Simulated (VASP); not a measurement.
# VPO5 (VPO5 (Cc)) (Cc) in VASP: single point with PBEsol+U

Aim: the single point of VPO5 (VPO5 (Cc)) with PBEsol+U.

All numbers are computed with VASP 6.6.1; they aren't measurements. Logs are shortened: lines on timing, memory, paths and dates and some standing lists are left out, and cuts for length are marked.

## (1) The cell of the first run

Symmetry: Cc, No. 9, monoclinic system. The conventional cell has a = 7.233 Å, b = 7.013 Å, c = 7.271 Å, α = 90.00°, β = 116.34°, γ = 90.00°. V (site symmetry 1) has 5 O at 1.57 to 1.91 Å within 2.1 Å. V (site symmetry 1) has 5 O at 1.57 to 1.91 Å within 2.1 Å. Within 2.0 Å of P (site symmetry 1) lie 4 O at 1.54 to 1.55 Å. Within 2.0 Å of P (site symmetry 1) lie 4 O at 1.54 to 1.55 Å. O (site symmetry 1) has 1 P at 1.55 Å and 1 V at 1.87 Å within 2.1 Å. Within 2.0 Å of O (site symmetry 1) lie 1 P at 1.54 Å and 1 V at 1.89 Å. O (site symmetry 1) has 1 P at 1.54 Å and 1 V at 1.89 Å within 2.0 Å. Within 2.1 Å of O (site symmetry 1) lie 1 P at 1.55 Å and 1 V at 1.87 Å.

## (2) Single point, PBEsol+U

The input, INCAR:

```
SYSTEM = VPO5
ALGO     = Normal         ! electronic algorithm
EDIFF    = 1E-6           ! SCF threshold, eV
ENCUT    = 520            ! plane-wave cutoff, eV
GGA      = PS             ! functional
ISIF     = 2              ! what is computed and relaxed
ISMEAR   = 0              ! smearing method
LASPH    = .True.         ! aspherical terms in the spheres
LCHARG   = .True.         ! write CHGCAR
LDAU     = .True.         ! DFT+U
LDAUJ    = 0 0 0        
LDAUL    = 2 -1 -1        ! shell
LDAUPRINT= 1            
LDAUTYPE = 2            
LDAUU    = 10 0 0         ! U, eV
LELF     = .True.         ! ELF
LMAXMIX  = 4              ! l up to which the mixer works
LREAL    = Auto         
LVHAR    = .True.       
LWAVE    = .False.        ! write WAVECAR
NBANDS   = 116            ! bands
NELM     = 150            ! most SCF steps
PREC     = Accurate       ! precision mode
SIGMA    = 0.01           ! smearing width, eV
```

The input, KPOINTS:

```
k-points
0
Gamma
  1 1 2
  0 0 0
```

The input, POSCAR:

```
VPO5
1.0
   -3.2506603900      7.0127701700      6.5041192800
    3.9818143200      0.0000000000      6.5316801100
    3.6162373550      3.5063850850      0.0137804150
V P O
4 4 20
Direct
    0.4898251827      0.9704368966      0.4770891777
    0.9898251827      0.4704368966      0.4770891777
    0.0114545493      0.9488093603      0.5203501959
    0.5114545493      0.4488093603      0.5203501959
    0.3129413746      0.4409774479      0.1281070595
    0.8129413746      0.9409774479      0.1281070595
    0.1859477935      0.0679715046      0.8741169775
    0.6859477935      0.5679715046      0.8741169775
    0.3823283213      0.5382711856      0.2519339857
    0.8823283213      0.0382711856      0.2519339857
    0.3696403157      0.2131808630      0.2538682349
    0.8696403157      0.7131808630      0.2538682349
    0.1230671174      0.9597531891      0.7607220786
    0.6230671174      0.4597531891      0.7607220786
    0.1240346593      0.2965655522      0.7353385871
    0.6240346593      0.7965655522      0.7353385871
    0.3518351826      0.0027937211      0.8041928752
    0.8518351826      0.5027937211      0.8041928752
    0.1534140814      0.0147147523      0.2043926288
    0.6534140814      0.5147147523      0.2043926288
    0.1478031849      0.5203216319      0.1931723193
    0.6478031849      0.0203216319      0.1931723193
    0.3479028922      0.5067280286      0.7963325502
    0.8479028922      0.0067280286      0.7963325502
    0.4522943041      0.8153456683      0.3994994446
    0.9522943041      0.3153456683      0.3994994446
    0.0502470409      0.7173921985      0.5954118850
    0.5502470409      0.2173921985      0.5954118850
```

Potentials or basis: VASP PAW PBE potentials, release 64 (V_sv, P, O).

Launch:

```console
$ cat potpaw_PBE.64/V_sv/POTCAR potpaw_PBE.64/P/POTCAR potpaw_PBE.64/O/POTCAR > POTCAR
$ mpirun -np 1 vasp_std > vasp.out
```

OUTCAR:

```text
SYSTEM = VPO5
   EDIFF = 1E-6
   ENCUT = 520
   GGA = PS
   ISIF = 2
   ISMEAR = 0
   LASPH = .True.
   LREAL = Auto
   NELM = 150
   PREC = Accurate

 ion  position               nearest neighbor table
   1  0.490  0.970  0.477-  25 1.57  16 1.87  11 1.89  17 1.90  22 1.91
   2  0.990  0.470  0.477-  26 1.57  15 1.87  12 1.89  18 1.90  21 1.91
   3  0.011  0.949  0.520-  27 1.57  10 1.87  13 1.89  24 1.90  19 1.91
   4  0.511  0.449  0.520-  28 1.57   9 1.87  14 1.89  23 1.90  20 1.91
   5  0.313  0.441  0.128-  21 1.54  11 1.54  23 1.54   9 1.55
   6  0.813  0.941  0.128-  22 1.54  12 1.54  24 1.54  10 1.55
   7  0.186  0.068  0.874-  19 1.54  13 1.54  17 1.54  15 1.55
   8  0.686  0.568  0.874-  20 1.54  14 1.54  18 1.54  16 1.55
   9  0.382  0.538  0.252-   5 1.55   4 1.87
  10  0.882  0.038  0.252-   6 1.55   3 1.87
  11  0.370  0.213  0.254-   5 1.54   1 1.89
  12  0.870  0.713  0.254-   6 1.54   2 1.89
  13  0.123  0.960  0.761-   7 1.54   3 1.89
  14  0.623  0.460  0.761-   8 1.54   4 1.89
[... 8 lines left out ...]
  23  0.348  0.507  0.796-   5 1.54   4 1.90
  24  0.848  0.007  0.796-   6 1.54   3 1.90
  25  0.452  0.815  0.399-   1 1.57
  26  0.952  0.315  0.399-   2 1.57
  27  0.050  0.717  0.595-   3 1.57
  28  0.550  0.217  0.595-   4 1.57

  LATTYP: Found a triclinic cell.
 ALAT       =     5.0370724505
 B/A-ratio  =     2.1091504588
 C/A-ratio  =     3.3427995085
 COS(alpha) =     0.0229966160
 COS(beta)  =     0.5742359881
 COS(gamma) =     0.7448819217

  Lattice vectors:

 A1 = (   3.6162373550,   3.5063850850,   0.0137804150)
 A2 = (   7.5980516750,   3.5063850850,   6.5454605250)
 A3 = (  10.1175581350,   3.5063850850, -12.9944581450)

Analysis of symmetry for initial positions (statically):
=====================================================================
 Subroutine PRICEL returns following result:

  LATTYP: Found a base centered monoclinic cell.
 ALAT       =     7.2325272229
 B/A-ratio  =     0.9696154544
 C/A-ratio  =     1.0053471687
 COS(beta)  =    -0.4436477261

  Lattice vectors:

 A1 = (   3.6162373550,  -3.5063850850,   0.0137804150)
 A2 = (   3.6162373550,   3.5063850850,   0.0137804150)
 A3 = (  -3.2506603900,   0.0000000000,   6.5041192800)

   2 primitive cells build up your supercell.

 Routine SETGRP: Setting up the symmetry group for a
 triclinic supercell.

 Subroutine GETGRP returns: Found  1 space group operations
 (whereof  1 operations were pure point group operations)
 out of a pool of  2 trial point group operations.

The static configuration has the point symmetry C_1 .

Analysis of symmetry for dynamics (positions and initial velocities):
=====================================================================
 Subroutine PRICEL returns following result:

  LATTYP: Found a base centered monoclinic cell.
 ALAT       =     7.2325272229
 B/A-ratio  =     0.9696154544
 C/A-ratio  =     1.0053471687
 COS(beta)  =    -0.4436477261

  Lattice vectors:

 A1 = (   3.6162373550,  -3.5063850850,   0.0137804150)
 A2 = (   3.6162373550,   3.5063850850,   0.0137804150)
 A3 = (  -3.2506603900,   0.0000000000,   6.5041192800)

   2 primitive cells build up your supercell.

 Routine SETGRP: Setting up the symmetry group for a
 triclinic supercell.

 Subroutine GETGRP returns: Found  1 space group operations
 (whereof  1 operations were pure point group operations)
 out of a pool of  2 trial point group operations.

[... 104 lines left out ...]
   total plane-waves  NPLWV = 192000
   dimension x,y,z NGX =    80 NGY =   60 NGZ =   40
   dimension x,y,z NGXF=   160 NGYF=  120 NGZF=   80
   ions per type =               4   4  20
   NGX,Y,Z   is equivalent  to a cutoff of  13.17, 13.04, 13.20 a.u.
   NGXF,Y,Z  is equivalent  to a cutoff of  26.33, 26.08, 26.40 a.u.
 SYSTEM =  VPO5
   PREC   = accura    normal or accurate (medium, high low for compatibility)
   ISTART =      0    job   : 0-new  1-cont  2-samecut
   ICHARG =      2    charge: 1-file 2-atom 10-const
   ISPIN  =      1    spin polarized calculation?
   LNONCOLLINEAR =      F non collinear calculations
   LSORBIT =      F    spin-orbit coupling
   LASPH  =      T    aspherical Exc in radial PAW
   ENCUT  =  520.0 eV  38.22 Ry    6.18 a.u.  18.78 14.22  9.37*2*pi/ulx,y,z
   NELM   =    150;   NELMIN=  2; NELMDL= -5     # of ELM steps
   EDIFF  = 0.1E-05   stopping-criterion for ELM
   LREAL  =      T    real-space projection
   EDIFFG = 0.1E-04   stopping-criterion for IOM
   NSW    =      0    number of steps for IOM
   IBRION =     -1    ionic relax: 0-MD 1-quasi-New 2-CG
   NFREE  =      0    steps in history (QN), initial steepest desc. (CG)
   ISIF   =      2    stress and relaxation
   ISYM   =      2    0-nonsym 1-usesym 2-fastsym
   POTIM  = 0.5000    time-step for ionic-motion
   TEBEG  =    0.0;   TEEND  =   0.0 temperature during run
   PSTRESS=    0.0 pullay stress
   NELECT =     192.0000    total number of electrons
   NUPDOWN=      -1.0000    fix difference up-down
   EMIN   =  10.00;   EMAX   =-10.00  energy-range for DOS
   EFERMI =   0.00;   METHOD = LEGACY
   ISMEAR =     0;   SIGMA  =   0.01  broadening in eV -4-tet -1-fermi 0-gaus
   EFERMI_NEDOS =   21; number of points for ismear=-14 and -15
   IALGO  =     38    algorithm
   IMIX   =      4    mixing-type and parameters
     AMIX     =   0.40;   BMIX     =  1.00
     AMIX_MAG =   1.60;   BMIX_MAG =  1.00
  volume/ion in A,a.u.               =      11.80        79.66
  Fermi-wavevector in a.u.,A,eV,Ry     =   1.365981  2.581331 25.387181  1.865905
  Thomas-Fermi vector in A             =   2.492162
   LORBIT       =      0    0 simple, 1 ext, 2 COOP (PROOUT), +10 PAW based schemes
 LDA+U is selected, type is set to LDAUTYPE =  2
   angular momentum for each species LDAUL =     2   -1   -1
   U (eV)           for each species LDAUU =  10.0  0.0  0.0
   J (eV)           for each species LDAUJ =   0.0  0.0  0.0
   GGA     = PS    functional components
   LHFCALC =     F    Hartree Fock is set to
   AEXX    =    0.0000 exact exchange contribution
   IVDW    =     0    specifies the selected vdW correction
   LEPSILON=     F    determine dielectric tensor
   LRPA    =     F    only Hartree local field effects (RPA)
 non-spin polarized calculation
 Gauss-broadening in eV      SIGMA  =   0.01
  energy-cutoff  :      520.00
  volume of cell :      330.52
 maximum number of plane-waves:      8912
 NGX is ok and might be reduce to    80
   NGX = 37   NGY = 29   NGZ = 19

atom =   1  type =  1  l = 2

 onsite density matrix

spin component  1
[... 116 lines left out ...]
  o =  0.0954  v =  0.7955 -0.4962 -0.2728  0.1852  0.1106  0.0000  0.0000  0.0000  0.0000  0.0000      0.0000  0.0000  0.0000  0.0000  0.0000  0.0000  0.0000  0.0000  0.0000  0.0000
  o =  0.0954  v =  0.0000  0.0000  0.0000  0.0000  0.0000  0.7955 -0.4962 -0.2728  0.1852  0.1106      0.0000  0.0000  0.0000  0.0000  0.0000  0.0000  0.0000  0.0000  0.0000  0.0000
  o =  0.2374  v = -0.4471 -0.5933 -0.4852 -0.1175 -0.4461  0.0000  0.0000  0.0000  0.0000  0.0000      0.0000  0.0000  0.0000  0.0000  0.0000  0.0000  0.0000  0.0000  0.0000  0.0000
  o =  0.2374  v =  0.0000  0.0000  0.0000  0.0000  0.0000 -0.4471 -0.5933 -0.4852 -0.1175 -0.4461      0.0000  0.0000  0.0000  0.0000  0.0000  0.0000  0.0000  0.0000  0.0000  0.0000
  o =  0.2530  v = -0.2434  0.2442 -0.6567  0.4200  0.5229  0.0000  0.0000  0.0000  0.0000  0.0000      0.0000  0.0000  0.0000  0.0000  0.0000  0.0000  0.0000  0.0000  0.0000  0.0000
  o =  0.2530  v =  0.0000  0.0000  0.0000  0.0000  0.0000 -0.2434  0.2442 -0.6567  0.4200  0.5229      0.0000  0.0000  0.0000  0.0000  0.0000  0.0000  0.0000  0.0000  0.0000  0.0000
  o =  0.3027  v =  0.1715  0.3929 -0.1249  0.5521 -0.7041  0.0000  0.0000  0.0000  0.0000  0.0000      0.0000  0.0000  0.0000  0.0000  0.0000  0.0000  0.0000  0.0000  0.0000  0.0000
  o =  0.3027  v =  0.0000  0.0000  0.0000  0.0000  0.0000  0.1715  0.3929 -0.1249  0.5521 -0.7041      0.0000  0.0000  0.0000  0.0000  0.0000  0.0000  0.0000  0.0000  0.0000  0.0000
  o =  0.5526  v =  0.0000  0.0000  0.0000  0.0000  0.0000 -0.2804 -0.4334  0.4932  0.6860  0.1403      0.0000  0.0000  0.0000  0.0000  0.0000  0.0000  0.0000  0.0000  0.0000  0.0000
  o =  0.5526  v = -0.2804 -0.4334  0.4932  0.6860  0.1403  0.0000  0.0000  0.0000  0.0000  0.0000      0.0000  0.0000  0.0000  0.0000  0.0000  0.0000  0.0000  0.0000  0.0000  0.0000

 number of electron     192.0000006 magnetization

 Free energy of the ion-electron system (eV)
  ---------------------------------------------------
  ext. energy  EPLUGINS =         0.00000000
  ---------------------------------------------------
  free energy    TOTEN  =      -189.94745976 eV

  energy without entropy =     -189.94745976  energy(sigma->0) =     -189.94745976

 E-fermi :   1.8023     XC(G=0): -10.1941

 val. band max:        1.6953450392   @ k =   0.0000   0.0000   0.5000
 cond. band min:       4.7285059980   @ k =   0.0000   0.0000   0.0000
 fundamental gap:      3.0331609588
 Fermi energy:         1.8022596258

 k-point     1 :       0.0000    0.0000    0.0000
  band No.  band energies     occupation
      1     -64.5889      2.00000
      2     -64.5889      2.00000
      3     -64.5884      2.00000
      4     -64.5884      2.00000
      5     -38.5791      2.00000
      6     -38.5790      2.00000
[... 100 lines left out ...]
    107       5.5289      0.00000
    108       5.5825      0.00000

 k-point     2 :       0.0000    0.0000    0.5000
  band No.  band energies     occupation
      1     -64.5889      2.00000
      2     -64.5889      2.00000
      3     -64.5884      2.00000
      4     -64.5884      2.00000
      5     -38.5793      2.00000
      6     -38.5791      2.00000
[... 100 lines left out ...]
    107       5.5824      0.00000
    108       5.6184      0.00000
 [bands above 108 left out]

------------------------ aborting loop because EDIFF is reached ----------------------------------------

  FORCE on cell =-STRESS in cart. coord.  units (eV):
  Direction    XX          YY          ZZ          XY          YZ          ZX
  --------------------------------------------------------------------------------------
  -------------------------------------------------------------------------------------
  Total        7.5533928      8.1988563      9.8716871      0.0056887     -0.0016436      3.3414896
  in kB       36.6151894     39.7440837     47.8531570      0.0275758     -0.0079676     16.1979227
  external PRESSURE =      41.4041434 kB  Pullay stress =       0.0000000 kB

 VOLUME and BASIS-vectors are now :
 -----------------------------------------------------------------------------
  energy-cutoff  :      520.00
  volume of cell :      330.52
      direct lattice vectors                 reciprocal lattice vectors
    -3.250660390  7.012770170  6.504119280    -0.069293604  0.071298501  0.042242464
     3.981814320  0.000000000  6.531680110     0.068708827 -0.071298501  0.111213991
     3.616237355  3.506385085  0.013780415     0.138587208  0.142597002 -0.084484929

 POSITION                                       TOTAL-FORCE (eV/Angst)
 -----------------------------------------------------------------------------------
      3.99711      5.10789      9.53104         0.687215      0.338609      1.164956
      0.38087      8.61427      9.51726         0.687215      0.338609      1.164956
      5.62246      1.90488      6.27899         0.689666     -0.341155      1.165767
      2.00622      5.41126      6.26521         0.689666     -0.341155      1.165767
      1.20189      2.64378      4.91750        -0.069214     -0.189442     -0.141604
      1.56747      6.15016     11.43540        -0.069214     -0.189442     -0.141604
[... 20 lines left out ...]
      4.84634      2.44011      5.02079        -0.737478      0.603662     -1.197538
      1.23010      5.94650      5.00701        -0.737478      0.603662     -1.197538
 -----------------------------------------------------------------------------------
    total drift:                                0.003297      0.007322     -0.021273

  FREE ENERGIE OF THE ION-ELECTRON SYSTEM (eV)
  ---------------------------------------------------
  free  energy   TOTEN  =      -189.9474597569 eV

  energy  without entropy=     -189.9474597569  energy(sigma->0) =     -189.94745976
```

It took 4.1 min on 1 thread of Intel Xeon Platinum 8259CL at 2.50GHz (Skylake/Cascade Lake), shared host; peak memory 0.44 GiB.

Results:

| Quantity | Value |
| --- | --- |
| Free energy | -189.9475 eV |
| Pressure | 4.1 GPa |
| Largest force | 1.532 eV/Å |
| Band gap on the k mesh | 3.03 eV |

Forces on the atoms (eV/Å):
```
V    0.687  0.339  1.165
V    0.687  0.339  1.165
V    0.690 -0.341  1.166
V    0.690 -0.341  1.166
P   -0.069 -0.189 -0.142
P   -0.069 -0.189 -0.142
P   -0.068  0.190 -0.141
P   -0.068  0.190 -0.141
O   -0.048 -0.447 -0.091
O   -0.048 -0.447 -0.091
O    0.112 -0.418  0.192
O    0.112 -0.418  0.192
O    0.113  0.418  0.191
O    0.113  0.418  0.191
O   -0.050  0.449 -0.094
O   -0.050  0.449 -0.094
O    0.387 -0.030 -0.204
O    0.387 -0.030 -0.204
O   -0.333 -0.096  0.278
O   -0.333 -0.096  0.278
O   -0.332  0.099  0.280
O   -0.332  0.099  0.280
O    0.386  0.026 -0.204
O    0.386  0.026 -0.204
O   -0.738 -0.604 -1.199
O   -0.738 -0.604 -1.199
O   -0.737  0.604 -1.198
O   -0.737  0.604 -1.198
```

Eigenvalues of the final occupation matrices:
```
    site  spin  trace               eigenvalues
site 1 d     1   1.44  0.10 0.24 0.25 0.30 0.55
site 1 d     2   1.44  0.10 0.24 0.25 0.30 0.55
site 2 d     1   1.44  0.10 0.24 0.25 0.30 0.55
site 2 d     2   1.44  0.10 0.24 0.25 0.30 0.55
site 3 d     1   1.44  0.10 0.24 0.25 0.30 0.55
site 3 d     2   1.44  0.10 0.24 0.25 0.30 0.55
site 4 d     1   1.44  0.10 0.24 0.25 0.30 0.55
site 4 d     2   1.44  0.10 0.24 0.25 0.30 0.55
```

Caveat: the k points lie up to 0.94 Å⁻¹ apart; the PAW data sets were made with another functional, which shifts forces and pressure a little. A k mesh can miss the band edges.
